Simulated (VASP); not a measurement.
# VGe3 with PBE + rVV10 + U: from relaxation to properties, part 3 of 7

Aim: relax VGe3, then compute properties on the relaxed cell. The start is a cell from a database of measured crystal structures.

VASP 6.6.1; PBE with rVV10, DFT+U (V d 4 eV), spin-polarised from a ferromagnetic start; plane waves and PAW (Ge_d, V_sv).

Still holding for the runs below: The magnetic state follows from one typed start and may not be the lowest. The k-mesh is coarse for a metal. A U on the itinerant d states of such a compound is hard to justify; it moves the bands at the Fermi level and favours large moments.

So far. Step 2 (Relaxing cell and atoms (PBE + rVV10 + U)): It ends with forces that vanish by symmetry and a pressure of 0.07 GPa. The volume lies +30.8 % from that of the database's start. That is far more than a functional's usual error. The relaxed cell has a = 5.215 Å (conventional setting).

The database entry behind the starting cell is an old determination (1944), so it need not match the best structure at ambient conditions.

**3. Second relaxation**

A relaxation keeps the plane waves of the cell it began with, so it is repeated from the new cell, on a basis made for it.

INCAR reads:

```
SYSTEM = VGe3
PREC = Accurate
ENCUT = 410
EDIFF = 1E-06
NELM = 100
ISMEAR = -1
SIGMA = 0.05
LREAL = .FALSE.
ALGO = Normal
GGA = PE
LUSE_VDW = .TRUE.
IVDW_NL = 2
BPARAM = 10
CPARAM = 0.0093
LASPH = .TRUE.
NBANDS = 72
ISPIN = 2
MAGMOM = 0 0 0 0 0 0 2 2
LDAU = .TRUE.
LDAUTYPE = 2
LDAUL = -1 2
LDAUU = 0 4
LDAUJ = 0 0
LDAUPRINT = 1
LMAXMIX = 4
LORBIT = 11
LWAVE = .FALSE.
LCHARG = .FALSE.
KPAR = 4
IBRION = 2
NSW = 60
ISIF = 3
EDIFFG = -0.01
```

POSCAR reads:

```
VGe3
1.0
    5.2149357320      0.0000000000      0.0000000000
    0.0000000000      5.2149357320      0.0000000000
    0.0000000000      0.0000000000      5.2149357320
Ge V
6 2
Direct
    0.0000000000      0.5000000000      0.2500000000
    0.0000000000      0.5000000000      0.7500000000
    0.5000000000      0.2500000000      0.0000000000
    0.7500000000      0.0000000000      0.5000000000
    0.5000000000      0.7500000000      0.0000000000
    0.2500000000      0.0000000000      0.5000000000
    0.5000000000      0.5000000000      0.5000000000
    0.0000000000      0.0000000000      0.0000000000
```

KPOINTS reads:

```
Automatic mesh
0
Gamma
4 4 4
0 0 0
```

Potentials, in the order of the species: Ge_d and V_sv (PBE family, release 64).

On the command line:

```console
> mpirun -np 4 vasp_std
```

What it wrote:

```text
[banner, memory and clock lines left out]
running    4 mpi-ranks, on    1 nodes
 distrk:  each k-point on    1 cores,    4 groups
 distr:  one band on    1 cores,    1 groups

 POSCAR found type information on POSCAR GeV
 POSCAR found :  2 types and       8 ions
 [... a notice as in an earlier step ...]

 LDA part: xc-table for (Slater+PW92), standard interpolation
 POSCAR, INCAR and KPOINTS ok, starting setup
 FFT: planning ... GRIDC
 FFT: planning ... GRID_SOFT
 FFT: planning ... GRID
 WAVECAR not read
 entering main loop
       N       E                     dE             d eps       ncg     rms          rms(c)
Total rVV10 correction in eV:      3.7813908   111.8691390
Total rVV10 correction in eV:      3.7813908   111.8691390
Total rVV10 correction in eV:      3.7813908   111.8691390
Total rVV10 correction in eV:      3.7813908   111.8691390
DAV:   1     0.139426634181E+04    0.13943E+04   -0.41353E+04  3696   0.363E+03
DAV:   2     0.228321112834E+03   -0.11659E+04   -0.11122E+04  2896   0.102E+03
DAV:   3    -0.158497907636E+02   -0.24417E+03   -0.23414E+03  2928   0.253E+02
DAV:   4    -0.376110315841E+02   -0.21761E+02   -0.21103E+02  3472   0.787E+01
DAV:   5    -0.383255050346E+02   -0.71447E+00   -0.70970E+00  3232   0.170E+01    0.258E+01
Total rVV10 correction in eV:      3.6741593   111.8691176
Total rVV10 correction in eV:      3.6741593   111.8691176
Total rVV10 correction in eV:      3.6741593   111.8691176
Total rVV10 correction in eV:      3.6741593   111.8691176
DAV:   6    -0.512187356050E+02   -0.12893E+02   -0.45327E+01  3032   0.322E+01    0.488E+01
Total rVV10 correction in eV:      3.7325372   111.8691135
Total rVV10 correction in eV:      3.7325372   111.8691135
Total rVV10 correction in eV:      3.7325372   111.8691135
Total rVV10 correction in eV:      3.7325372   111.8691135
DAV:   7    -0.322538976205E+02    0.18965E+02   -0.83258E+01  2968   0.398E+01    0.107E+01
Total rVV10 correction in eV:      3.7078273   111.8691170
Total rVV10 correction in eV:      3.7078273   111.8691170
Total rVV10 correction in eV:      3.7078273   111.8691170
Total rVV10 correction in eV:      3.7078273   111.8691170
DAV:   8    -0.323002883602E+02   -0.46391E-01   -0.43622E+00  3048   0.643E+00    0.590E+00
Total rVV10 correction in eV:      3.6995402   111.8691170
Total rVV10 correction in eV:      3.6995402   111.8691170
Total rVV10 correction in eV:      3.6995402   111.8691170
Total rVV10 correction in eV:      3.6995402   111.8691170
DAV:   9    -0.330960226496E+02   -0.79573E+00   -0.67033E-01  3224   0.287E+00    0.537E+00
Total rVV10 correction in eV:      3.7006491   111.8691174
Total rVV10 correction in eV:      3.7006491   111.8691174
Total rVV10 correction in eV:      3.7006491   111.8691174
Total rVV10 correction in eV:      3.7006491   111.8691174
DAV:  10    -0.335620757876E+02   -0.46605E+00   -0.41598E-01  3192   0.213E+00    0.326E+00
Total rVV10 correction in eV:      3.7019548   111.8691178
Total rVV10 correction in eV:      3.7019548   111.8691178
Total rVV10 correction in eV:      3.7019548   111.8691178
Total rVV10 correction in eV:      3.7019548   111.8691178
DAV:  11    -0.337216891101E+02   -0.15961E+00   -0.19874E-01  3360   0.155E+00    0.136E+00
Total rVV10 correction in eV:      3.7007943   111.8691179
Total rVV10 correction in eV:      3.7007943   111.8691179
Total rVV10 correction in eV:      3.7007943   111.8691179
Total rVV10 correction in eV:      3.7007943   111.8691179
DAV:  12    -0.337572958443E+02   -0.35607E-01   -0.46424E-02  3120   0.876E-01    0.650E-01
Total rVV10 correction in eV:      3.7012900   111.8691180
Total rVV10 correction in eV:      3.7012900   111.8691180
Total rVV10 correction in eV:      3.7012900   111.8691180
Total rVV10 correction in eV:      3.7012900   111.8691180
DAV:  13    -0.337755965978E+02   -0.18301E-01   -0.16743E-02  3272   0.404E-01    0.404E-01
Total rVV10 correction in eV:      3.7021060   111.8691181
Total rVV10 correction in eV:      3.7021060   111.8691181
Total rVV10 correction in eV:      3.7021060   111.8691181
Total rVV10 correction in eV:      3.7021060   111.8691181
DAV:  14    -0.337826539822E+02   -0.70574E-02   -0.60202E-03  3112   0.288E-01    0.284E-01
Total rVV10 correction in eV:      3.7025461   111.8691181
Total rVV10 correction in eV:      3.7025461   111.8691181
Total rVV10 correction in eV:      3.7025461   111.8691181
Total rVV10 correction in eV:      3.7025461   111.8691181
DAV:  15    -0.337829107633E+02   -0.25678E-03   -0.19450E-03  3136   0.197E-01    0.159E-01
Total rVV10 correction in eV:      3.7025758   111.8691181
Total rVV10 correction in eV:      3.7025758   111.8691181
Total rVV10 correction in eV:      3.7025758   111.8691181
Total rVV10 correction in eV:      3.7025758   111.8691181
DAV:  16    -0.337827522782E+02    0.15849E-03   -0.42244E-04  3232   0.754E-02    0.103E-01
Total rVV10 correction in eV:      3.7026729   111.8691181
Total rVV10 correction in eV:      3.7026729   111.8691181
Total rVV10 correction in eV:      3.7026729   111.8691181
Total rVV10 correction in eV:      3.7026729   111.8691181
DAV:  17    -0.337828271681E+02   -0.74890E-04   -0.12637E-04  2928   0.410E-02    0.374E-02
Total rVV10 correction in eV:      3.7026409   111.8691181
Total rVV10 correction in eV:      3.7026409   111.8691181
Total rVV10 correction in eV:      3.7026409   111.8691181
Total rVV10 correction in eV:      3.7026409   111.8691181
DAV:  18    -0.337828312316E+02   -0.40635E-05   -0.45585E-05  2672   0.265E-02    0.326E-02
Total rVV10 correction in eV:      3.7025696   111.8691181
Total rVV10 correction in eV:      3.7025696   111.8691181
Total rVV10 correction in eV:      3.7025696   111.8691181
Total rVV10 correction in eV:      3.7025696   111.8691181
DAV:  19    -0.337828358432E+02   -0.46116E-05   -0.91249E-06  2608   0.154E-02    0.945E-03
Total rVV10 correction in eV:      3.7025234   111.8691181
Total rVV10 correction in eV:      3.7025234   111.8691181
Total rVV10 correction in eV:      3.7025234   111.8691181
Total rVV10 correction in eV:      3.7025234   111.8691181
DAV:  20    -0.337828337550E+02    0.20882E-05   -0.39007E-06  2432   0.797E-03    0.478E-03
Total rVV10 correction in eV:      3.7025232   111.8691181
Total rVV10 correction in eV:      3.7025232   111.8691181
Total rVV10 correction in eV:      3.7025232   111.8691181
Total rVV10 correction in eV:      3.7025232   111.8691181
DAV:  21    -0.337828335818E+02    0.17319E-06   -0.52416E-07  1792   0.403E-03
Total rVV10 correction in eV:      3.7025143   111.8691181
Total rVV10 correction in eV:      3.7025143   111.8691181
Total rVV10 correction in eV:      3.7025143   111.8691181
Total rVV10 correction in eV:      3.7025143   111.8691181
Total rVV10 correction in eV:      3.7025256   111.8691181
Total rVV10 correction in eV:      3.7025256   111.8691181
Total rVV10 correction in eV:      3.7025256   111.8691181
Total rVV10 correction in eV:      3.7025256   111.8691181
   1 F= -.33782834E+02 E0= -.33770602E+02  d E =-.337828E+02  mag=     5.5077
 curvature:   0.00 expect dE= 0.000E+00 dE for cont linesearch  0.000E+00
 trial: gam= 0.00000 g(F)=  0.344E-47 g(S)=  0.259E-02 ort = 0.000E+00 (trialstep = 0.100E+01)
 search vector abs. value=  0.259E-02
 bond charge predicted
       N       E                     dE             d eps       ncg     rms          rms(c)
Total rVV10 correction in eV:      3.7036207   111.8691181
Total rVV10 correction in eV:      3.7036207   111.8691181
Total rVV10 correction in eV:      3.7036207   111.8691181
Total rVV10 correction in eV:      3.7036207   111.8691181
DAV:   1    -0.338577666679E+02   -0.74933E-01   -0.10299E+00  3440   0.916E+00    0.218E+00
Total rVV10 correction in eV:      3.6945215   111.8691133
Total rVV10 correction in eV:      3.6945215   111.8691133
Total rVV10 correction in eV:      3.6945215   111.8691133
Total rVV10 correction in eV:      3.6945215   111.8691133
DAV:   2    -0.338028777642E+02    0.54889E-01   -0.22332E-01  3160   0.340E+00    0.164E+00
Total rVV10 correction in eV:      3.6955443   111.8691132
Total rVV10 correction in eV:      3.6955443   111.8691132
Total rVV10 correction in eV:      3.6955443   111.8691132
Total rVV10 correction in eV:      3.6955443   111.8691132
DAV:   3    -0.337898044650E+02    0.13073E-01   -0.31633E-02  3152   0.127E+00    0.465E-01
Total rVV10 correction in eV:      3.6943955   111.8691132
Total rVV10 correction in eV:      3.6943955   111.8691132
Total rVV10 correction in eV:      3.6943955   111.8691132
Total rVV10 correction in eV:      3.6943955   111.8691132
DAV:   4    -0.337850772951E+02    0.47272E-02   -0.14147E-02  3680   0.715E-01    0.323E-01
Total rVV10 correction in eV:      3.6938316   111.8691132
Total rVV10 correction in eV:      3.6938316   111.8691132
Total rVV10 correction in eV:      3.6938316   111.8691132
Total rVV10 correction in eV:      3.6938316   111.8691132
DAV:   5    -0.337839792327E+02    0.10981E-02   -0.28954E-03  3080   0.283E-01    0.985E-02
Total rVV10 correction in eV:      3.6940451   111.8691132
Total rVV10 correction in eV:      3.6940451   111.8691132
Total rVV10 correction in eV:      3.6940451   111.8691132
Total rVV10 correction in eV:      3.6940451   111.8691132
DAV:   6    -0.337838622099E+02    0.11702E-03   -0.40089E-04  3904   0.157E-01    0.537E-02
Total rVV10 correction in eV:      3.6941886   111.8691132
Total rVV10 correction in eV:      3.6941886   111.8691132
Total rVV10 correction in eV:      3.6941886   111.8691132
Total rVV10 correction in eV:      3.6941886   111.8691132
DAV:   7    -0.337838682478E+02   -0.60380E-05   -0.71594E-05  3256   0.675E-02    0.158E-02
Total rVV10 correction in eV:      3.6941501   111.8691132
Total rVV10 correction in eV:      3.6941501   111.8691132
Total rVV10 correction in eV:      3.6941501   111.8691132
Total rVV10 correction in eV:      3.6941501   111.8691132
DAV:   8    -0.337838635415E+02    0.47064E-05   -0.11101E-05  3400   0.306E-02    0.871E-03
Total rVV10 correction in eV:      3.6941394   111.8691132
Total rVV10 correction in eV:      3.6941394   111.8691132
Total rVV10 correction in eV:      3.6941394   111.8691132
Total rVV10 correction in eV:      3.6941394   111.8691132
DAV:   9    -0.337838624563E+02    0.10851E-05   -0.18021E-06  1544   0.130E-02    0.351E-03
Total rVV10 correction in eV:      3.6941474   111.8691132
Total rVV10 correction in eV:      3.6941474   111.8691132
Total rVV10 correction in eV:      3.6941474   111.8691132
Total rVV10 correction in eV:      3.6941474   111.8691132
DAV:  10    -0.337838628188E+02   -0.36251E-06   -0.39023E-07  1544   0.581E-03
Total rVV10 correction in eV:      3.6941543   111.8691132
Total rVV10 correction in eV:      3.6941543   111.8691132
Total rVV10 correction in eV:      3.6941543   111.8691132
Total rVV10 correction in eV:      3.6941543   111.8691132
Total rVV10 correction in eV:      3.6941496   111.8691132
Total rVV10 correction in eV:      3.6941496   111.8691132
Total rVV10 correction in eV:      3.6941496   111.8691132
Total rVV10 correction in eV:      3.6941496   111.8691132
   2 F= -.33783863E+02 E0= -.33771421E+02  d E =-.102924E-02  mag=     5.4785
 trial-energy change:   -0.001029  1 .order   -0.000982   -0.002585    0.000622
 step:   0.8193(harm=  0.8061)  dis= 0.00000  next Energy=   -33.783919 (dE=-0.109E-02)
 bond charge predicted
       N       E                     dE             d eps       ncg     rms          rms(c)
Total rVV10 correction in eV:      3.6939519   111.8691132
Total rVV10 correction in eV:      3.6939519   111.8691132
Total rVV10 correction in eV:      3.6939519   111.8691132
Total rVV10 correction in eV:      3.6939519   111.8691132
DAV:   1    -0.337863278705E+02   -0.24654E-02   -0.33886E-02  3440   0.168E+00    0.393E-01
Total rVV10 correction in eV:      3.6955994   111.8691140
Total rVV10 correction in eV:      3.6955994   111.8691140
Total rVV10 correction in eV:      3.6955994   111.8691140
Total rVV10 correction in eV:      3.6955994   111.8691140
DAV:   2    -0.337845216135E+02    0.18063E-02   -0.75271E-03  3176   0.616E-01    0.299E-01
Total rVV10 correction in eV:      3.6954141   111.8691140
Total rVV10 correction in eV:      3.6954141   111.8691140
Total rVV10 correction in eV:      3.6954141   111.8691140
Total rVV10 correction in eV:      3.6954141   111.8691140
DAV:   3    -0.337841137547E+02    0.40786E-03   -0.98230E-04  3152   0.227E-01    0.838E-02
Total rVV10 correction in eV:      3.6955933   111.8691140
Total rVV10 correction in eV:      3.6955933   111.8691140
Total rVV10 correction in eV:      3.6955933   111.8691140
Total rVV10 correction in eV:      3.6955933   111.8691140
DAV:   4    -0.337839621315E+02    0.15162E-03   -0.47583E-04  3624   0.132E-01    0.649E-02
Total rVV10 correction in eV:      3.6957227   111.8691140
Total rVV10 correction in eV:      3.6957227   111.8691140
Total rVV10 correction in eV:      3.6957227   111.8691140
Total rVV10 correction in eV:      3.6957227   111.8691140
DAV:   5    -0.337839152910E+02    0.46841E-04   -0.12166E-04  3072   0.547E-02    0.177E-02
Total rVV10 correction in eV:      3.6956887   111.8691140
Total rVV10 correction in eV:      3.6956887   111.8691140
Total rVV10 correction in eV:      3.6956887   111.8691140
Total rVV10 correction in eV:      3.6956887   111.8691140
DAV:   6    -0.337839086661E+02    0.66249E-05   -0.13111E-05  3672   0.273E-02    0.997E-03
Total rVV10 correction in eV:      3.6956591   111.8691140
Total rVV10 correction in eV:      3.6956591   111.8691140
Total rVV10 correction in eV:      3.6956591   111.8691140
Total rVV10 correction in eV:      3.6956591   111.8691140
DAV:   7    -0.337839062162E+02    0.24498E-05   -0.28413E-06  2120   0.146E-02    0.277E-03
Total rVV10 correction in eV:      3.6956669   111.8691140
Total rVV10 correction in eV:      3.6956669   111.8691140
Total rVV10 correction in eV:      3.6956669   111.8691140
Total rVV10 correction in eV:      3.6956669   111.8691140
DAV:   8    -0.337839063444E+02   -0.12816E-06   -0.47502E-07  1472   0.648E-03
Total rVV10 correction in eV:      3.6956718   111.8691140
Total rVV10 correction in eV:      3.6956718   111.8691140
Total rVV10 correction in eV:      3.6956718   111.8691140
Total rVV10 correction in eV:      3.6956718   111.8691140
Total rVV10 correction in eV:      3.6956696   111.8691140
Total rVV10 correction in eV:      3.6956696   111.8691140
Total rVV10 correction in eV:      3.6956696   111.8691140
Total rVV10 correction in eV:      3.6956696   111.8691140
   3 F= -.33783906E+02 E0= -.33771511E+02  d E =-.107276E-02  mag=     5.4839
 curvature:  -0.40 expect dE=-0.105E-04 dE for cont linesearch -0.105E-04
 trial: gam= 0.00000 g(F)=  0.597E-48 g(S)=  0.262E-04 ort =-0.260E-03 (trialstep = 0.964E+00)
 search vector abs. value=  0.262E-04
 reached required accuracy - stopping structural energy minimisation
```

It took 14 min on 4 MPI ranks of AMD EPYC 7R43, shared host; peak memory 1.8 GiB.

(Continued in part 4 of 7.)

[Lines on the potential files, build, host, timing and source positions are cut from VASP's logs without a mark.]

[Logs are printed without paths, hosts, clocks, repeated set-up lines and the standing remarks that a program may print on its own settings, such as how far it seeks lower states.]

[Hosts, paths, dates, database ids (printed as entryN), source tags and the programs' standing remarks are cut or masked in the printed files.]

[A measured line is paired with the nearest computed mode of its activity, which favours agreement.]

[In band tables of VASP the shares of atoms and orbitals are scaled to a sum of 1 inside the atoms' spheres.]
